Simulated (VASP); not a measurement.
# BeSn2 (P-3m1) in VASP: single point with PBEsol

Aim: the single point of BeSn2 with PBEsol.

Program: VASP 6.6.1. These are calculated values, not measurements. Logs are shortened: lines on timing, memory, paths and dates and some standing lists are left out, and cuts for length are marked.

## (1) The cell of the first run

It takes space group P-3m1 (No. 164, trigonal). The conventional cell has a = 4.164 Å, b = 4.164 Å, c = 4.964 Å, α = 90.00°, β = 90.00°, γ = 120.00°. Be (site symmetry -3m) has 6 Sn at 3.11 Å as nearest neighbours. Sn (site symmetry 3m) has 3 Sn at 2.61 Å as nearest neighbours.

## (2) Single point, PBEsol (Ba replaced by Be, lengths x 0.855, strained and moved within the space group)

Contents of INCAR:

```
SYSTEM = BeSn2
ALGO = Normal
EDIFF = 1E-6
ENCUT = 520
GGA = PS
ISIF = 2
ISMEAR = 0
LASPH = .True.
LCHARG = .True.
LELF = .True.
LREAL = .False.
LVHAR = .True.
LWAVE = .False.
NBANDS = 22
NELM = 100
PREC = Accurate
SIGMA = 0.1
```

Contents of KPOINTS:

```
k-points
0
Gamma
  6 6 4
  0 0 0
```

Contents of POSCAR:

```
BeSn2
1.0
    4.1635296644      0.0000000000      0.0000000000
   -2.0817648322      3.6057224587      0.0000000000
    0.0000000000      0.0000000000      4.9636577606
Be Sn
1 2
Direct
    0.0000000000      0.0000000000      0.5000000000
    0.6666666667      0.3333333333      0.8969400000
    0.3333333333      0.6666666667      0.1030600000
```

Potentials or basis: VASP PAW PBE potentials, release 64 (Be, Sn_d).

Started as:

```bash
$ cat potpaw_PBE.64/Be/POTCAR potpaw_PBE.64/Sn_d/POTCAR > POTCAR
$ mpirun -np 1 vasp_std > vasp.out
```

OUTCAR:

```text
SYSTEM = BeSn2
   EDIFF = 1E-6
   ENCUT = 520
   GGA = PS
   ISIF = 2
   ISMEAR = 0
   LASPH = .True.
   LREAL = .False.
   NELM = 100
   PREC = Accurate

 ion  position               nearest neighbor table
   1  0.000  0.000  0.500-
   2  0.667  0.333  0.897-   3 2.61   3 2.61   3 2.61
   3  0.333  0.667  0.103-   2 2.61   2 2.61   2 2.61

  LATTYP: Found a hexagonal cell.
 ALAT       =     4.1635296644
 C/A-ratio  =     1.1921754282

  Lattice vectors:

 A1 = (   4.1635296644,   0.0000000000,   0.0000000000)
 A2 = (  -2.0817648322,   3.6057224587,   0.0000000000)
 A3 = (   0.0000000000,   0.0000000000,   4.9636577606)

Analysis of symmetry for initial positions (statically):
=====================================================================
 Subroutine PRICEL returns:
 Original cell was already a primitive cell.

 Routine SETGRP: Setting up the symmetry group for a
 hexagonal supercell.

 Subroutine GETGRP returns: Found 12 space group operations
 (whereof 12 operations were pure point group operations)
 out of a pool of 24 trial point group operations.

The static configuration has the point symmetry D_3d.

Analysis of symmetry for dynamics (positions and initial velocities):
=====================================================================
 Subroutine PRICEL returns:
 Original cell was already a primitive cell.

 Routine SETGRP: Setting up the symmetry group for a
 hexagonal supercell.

 Subroutine GETGRP returns: Found 12 space group operations
 (whereof 12 operations were pure point group operations)
 out of a pool of 24 trial point group operations.

The dynamic configuration has the point symmetry D_3d.

 Subroutine INISYM returns: Found 12 space group operations
 (whereof 12 operations are pure point group operations),
 and found     1 'primitive' translations

----------------------------------------------------------------------------------------

                                     Primitive cell

  volume of cell :      74.5171

  direct lattice vectors                    reciprocal lattice vectors
     4.163529664  0.000000000  0.000000000     0.240180827  0.138668465  0.000000000
    -2.081764832  3.605722459  0.000000000     0.000000000  0.277336931  0.000000000
     0.000000000  0.000000000  4.963657761     0.000000000  0.000000000  0.201464333

  length of vectors
     4.163529664  4.163529664  4.963657761     0.277336931  0.277336931  0.201464333

  position of ions in fractional coordinates (direct lattice)
     0.000000000  0.000000000  0.500000000
     0.666666667  0.333333333  0.896940000
     0.333333333  0.666666667  0.103060000

  ion indices of the primitive-cell ions
   primitive index   ion index
                 1           1
                 2           2
                 3           3

----------------------------------------------------------------------------------------

 KPOINTS: k-points

Automatic generation of k-mesh.
 Grid dimensions read from file:
 generate k-points for:    6    6    4

 Generating k-lattice:

  Cartesian coordinates                     Fractional coordinates (reciprocal lattice)
     0.040030138  0.023111411  0.000000000     0.166666667  0.000000000  0.000000000
     0.000000000  0.046222822  0.000000000     0.000000000  0.166666667  0.000000000
     0.000000000  0.000000000  0.050366083     0.000000000  0.000000000  0.250000000

  Length of vectors
     0.046222822  0.046222822  0.050366083

  Shift w.r.t. Gamma in fractional coordinates (k-lattice)
     0.000000000  0.000000000  0.000000000

 Subroutine IBZKPT returns following result:
 ===========================================

 Found     24 irreducible k-points:

 Following reciprocal coordinates:
            Coordinates               Weight
  0.000000  0.000000  0.000000      1.000000
  0.166667  0.000000  0.000000      6.000000
  0.333333 -0.000000  0.000000      6.000000
  0.500000 -0.000000  0.000000      3.000000
  0.166667  0.166667  0.000000      6.000000
  0.333333  0.166667  0.000000     12.000000
[... 16 lines left out ...]
  0.333333  0.166667  0.500000     12.000000
  0.333333  0.333333  0.500000      2.000000
   k-points           NKPTS =     24   k-points in BZ     NKDIM =     24   number of bands    NBANDS=     22
   number of dos      NEDOS =    301   number of ions     NIONS =      3
   total plane-waves  NPLWV =  40960
   dimension x,y,z NGX =    32 NGY =   32 NGZ =   40
   dimension x,y,z NGXF=    64 NGYF=   64 NGZF=   80
   ions per type =               1   2
   NGX,Y,Z   is equivalent  to a cutoff of  12.78, 12.78, 13.40 a.u.
   NGXF,Y,Z  is equivalent  to a cutoff of  25.55, 25.55, 26.79 a.u.
 SYSTEM =  BeSn2
   PREC   = accura    normal or accurate (medium, high low for compatibility)
   ISTART =      0    job   : 0-new  1-cont  2-samecut
   ICHARG =      2    charge: 1-file 2-atom 10-const
   ISPIN  =      1    spin polarized calculation?
   LNONCOLLINEAR =      F non collinear calculations
   LSORBIT =      F    spin-orbit coupling
   LASPH  =      T    aspherical Exc in radial PAW
   ENCUT  =  520.0 eV  38.22 Ry    6.18 a.u.   7.74  7.74  9.23*2*pi/ulx,y,z
   NELM   =    100;   NELMIN=  2; NELMDL= -5     # of ELM steps
   EDIFF  = 0.1E-05   stopping-criterion for ELM
   LREAL  =      F    real-space projection
   EDIFFG = 0.1E-04   stopping-criterion for IOM
   NSW    =      0    number of steps for IOM
   IBRION =     -1    ionic relax: 0-MD 1-quasi-New 2-CG
   NFREE  =      0    steps in history (QN), initial steepest desc. (CG)
   ISIF   =      2    stress and relaxation
   ISYM   =      2    0-nonsym 1-usesym 2-fastsym
   POTIM  = 0.5000    time-step for ionic-motion
   TEBEG  =    0.0;   TEEND  =   0.0 temperature during run
   PSTRESS=    0.0 pullay stress
   NELECT =      30.0000    total number of electrons
   NUPDOWN=      -1.0000    fix difference up-down
   EMIN   =  10.00;   EMAX   =-10.00  energy-range for DOS
   EFERMI =   0.00;   METHOD = LEGACY
   ISMEAR =     0;   SIGMA  =   0.10  broadening in eV -4-tet -1-fermi 0-gaus
   EFERMI_NEDOS =   21; number of points for ismear=-14 and -15
   IALGO  =     38    algorithm
   IMIX   =      4    mixing-type and parameters
     AMIX     =   0.40;   BMIX     =  1.00
     AMIX_MAG =   1.60;   BMIX_MAG =  1.00
  volume/ion in A,a.u.               =      24.84       167.62
  Fermi-wavevector in a.u.,A,eV,Ry     =   1.208825  2.284347 19.881610  1.461257
  Thomas-Fermi vector in A             =   2.344421
   LORBIT       =      0    0 simple, 1 ext, 2 COOP (PROOUT), +10 PAW based schemes
   GGA     = PS    functional components
   LHFCALC =     F    Hartree Fock is set to
   AEXX    =    0.0000 exact exchange contribution
   IVDW    =     0    specifies the selected vdW correction
   LEPSILON=     F    determine dielectric tensor
   LRPA    =     F    only Hartree local field effects (RPA)
 non-spin polarized calculation
 Gauss-broadening in eV      SIGMA  =   0.10
  energy-cutoff  :      520.00
  volume of cell :       74.52
 maximum number of plane-waves:      2022
 NGX is ok and might be reduce to    32
   NGX = 15   NGY = 15   NGZ = 19

 number of electron      29.9999996 magnetization

 Free energy of the ion-electron system (eV)
  ---------------------------------------------------
  ext. energy  EPLUGINS =         0.00000000
  ---------------------------------------------------
  free energy    TOTEN  =        -9.49620112 eV

  energy without entropy =       -9.48552914  energy(sigma->0) =       -9.49086513

 E-fermi :   6.0007     XC(G=0):  -9.6403

 val. band max:        5.9495230883   @ k =   0.0000   0.3333   0.2500
 cond. band min:       6.0192223424   @ k =   0.0000   0.0000   0.2500
 fundamental gap:      0.0696992541
 Fermi energy:         6.0006734181

 k-point     1 :       0.0000    0.0000    0.0000
  band No.  band energies     occupation
      1     -15.8975      2.00000
      2     -15.8975      2.00000
      3     -15.6668      2.00000
      4     -15.6668      2.00000
      5     -15.4952      2.00000
      6     -15.4036      2.00000
[... 14 lines left out ...]
     21      12.1431      0.00000
     22      12.1431      0.00000

 k-point     2 :       0.1667    0.0000    0.0000
  band No.  band energies     occupation
      1     -15.9035      2.00000
      2     -15.8836      2.00000
      3     -15.6532      2.00000
      4     -15.6264      2.00000
      5     -15.4774      2.00000
      6     -15.4293      2.00000
[... 14 lines left out ...]
     21      11.9248      0.00000
     22      12.1329      0.00000

 k-point     3 :       0.3333   -0.0000    0.0000
  band No.  band energies     occupation
      1     -15.9079      2.00000
      2     -15.8298      2.00000
      3     -15.6448      2.00000
      4     -15.5484      2.00000
      5     -15.5390      2.00000
      6     -15.3738      2.00000
[... 14 lines left out ...]
     21      11.9299      0.00000
     22      13.0862      0.00000

 k-point     4 :       0.5000   -0.0000    0.0000
  band No.  band energies     occupation
      1     -15.9074      2.00000
      2     -15.7649      2.00000
      3     -15.6491      2.00000
      4     -15.6366      2.00000
      5     -15.4747      2.00000
      6     -15.3686      2.00000
[... 14 lines left out ...]
     21      11.9557      0.00000
     22      13.0827      0.00000

 k-point     5 :       0.1667    0.1667    0.0000
  band No.  band energies     occupation
      1     -15.9173      2.00000
      2     -15.8401      2.00000
      3     -15.6240      2.00000
      4     -15.5921      2.00000
      5     -15.4857      2.00000
      6     -15.4303      2.00000
[... 14 lines left out ...]
     21      11.1054      0.00000
     22      13.8710      0.00000

 k-point     6 :       0.3333    0.1667    0.0000
  band No.  band energies     occupation
      1     -15.9266      2.00000
      2     -15.7627      2.00000
      3     -15.6424      2.00000
      4     -15.5773      2.00000
      5     -15.4884      2.00000
      6     -15.3842      2.00000
[... 14 lines left out ...]
     21      12.9365      0.00000
     22      14.2739      0.00000

 k-point     7 :       0.3333    0.3333    0.0000
  band No.  band energies     occupation
      1     -15.9402      2.00000
      2     -15.6965      2.00000
      3     -15.6965      2.00000
      4     -15.4587      2.00000
      5     -15.4587      2.00000
      6     -15.4538      2.00000
[... 324 lines left out ...]
      6     -15.3741      2.00000
[... 14 lines left out ...]
     21      13.5399      0.00000
     22      13.9476      0.00000

 k-point    21 :       0.5000   -0.0000    0.5000
  band No.  band energies     occupation
      1     -15.9069      2.00000
      2     -15.7637      2.00000
      3     -15.6472      2.00000
      4     -15.6339      2.00000
      5     -15.4774      2.00000
      6     -15.3669      2.00000
[... 14 lines left out ...]
     21      13.9824      0.00000
     22      14.8785      0.00000

 k-point    22 :       0.1667    0.1667    0.5000
  band No.  band energies     occupation
      1     -15.9173      2.00000
      2     -15.8400      2.00000
      3     -15.6228      2.00000
      4     -15.5923      2.00000
      5     -15.4846      2.00000
      6     -15.4296      2.00000
[... 14 lines left out ...]
     21      12.3393      0.00000
     22      13.8371      0.00000

 k-point    23 :       0.3333    0.1667    0.5000
  band No.  band energies     occupation
      1     -15.9261      2.00000
      2     -15.7615      2.00000
      3     -15.6397      2.00000
      4     -15.5757      2.00000
      5     -15.4897      2.00000
      6     -15.3841      2.00000
[... 14 lines left out ...]
     21      13.5756      0.00000
     22      14.5821      0.00000

 k-point    24 :       0.3333    0.3333    0.5000
  band No.  band energies     occupation
      1     -15.9394      2.00000
      2     -15.6943      2.00000
      3     -15.6943      2.00000
      4     -15.4577      2.00000
      5     -15.4577      2.00000
      6     -15.4519      2.00000
[... 14 lines left out ...]
     21      12.6519      0.00000
     22      14.6642      0.00000

------------------------ aborting loop because EDIFF is reached ----------------------------------------

  FORCE on cell =-STRESS in cart. coord.  units (eV):
  Direction    XX          YY          ZZ          XY          YZ          ZX
  --------------------------------------------------------------------------------------
  -------------------------------------------------------------------------------------
  Total        3.7485243      3.7485243     -0.9813906     -0.0000000      0.0000000      0.0000000
  in kB       80.5963043     80.5963043    -21.1006905     -0.0000000      0.0000000      0.0000000
  external PRESSURE =      46.6973060 kB  Pullay stress =       0.0000000 kB

 VOLUME and BASIS-vectors are now :
 -----------------------------------------------------------------------------
  energy-cutoff  :      520.00
  volume of cell :       74.52
      direct lattice vectors                 reciprocal lattice vectors
     4.163529664  0.000000000  0.000000000     0.240180827  0.138668465  0.000000000
    -2.081764832  3.605722459  0.000000000     0.000000000  0.277336931  0.000000000
     0.000000000  0.000000000  4.963657761     0.000000000  0.000000000  0.201464333

 POSITION                                       TOTAL-FORCE (eV/Angst)
 -----------------------------------------------------------------------------------
      0.00000      0.00000      2.48183         0.000000      0.000000      0.000000
      2.08176      1.20191      4.45210        -0.000000     -0.000000     -2.980306
     -0.00000      2.40381      0.51155        -0.000000      0.000000      2.980306
 -----------------------------------------------------------------------------------
    total drift:                               -0.000000      0.000000     -0.000000

  FREE ENERGIE OF THE ION-ELECTRON SYSTEM (eV)
  ---------------------------------------------------
  free  energy   TOTEN  =        -9.4962011199 eV

  energy  without entropy=       -9.4855291392  energy(sigma->0) =       -9.49086513
```

Wall time 39 s (1 thread of AMD EPYC 7R43 (Zen 3), shared host); peak memory 0.16 GiB.

Results:

- Free energy: -9.4962 eV
- Pressure: 4.7 GPa
- Largest force: 2.980 eV/Å
- Band gap on the k mesh: none (metal or under the smearing width)

Forces in eV/Å, atoms in the order of the input:
```
Be   0.000  0.000  0.000
Sn   0.000  0.000 -2.980
Sn   0.000  0.000  2.980
```

Caveat: the PAW data sets were made with another functional, which shifts forces and pressure a little.
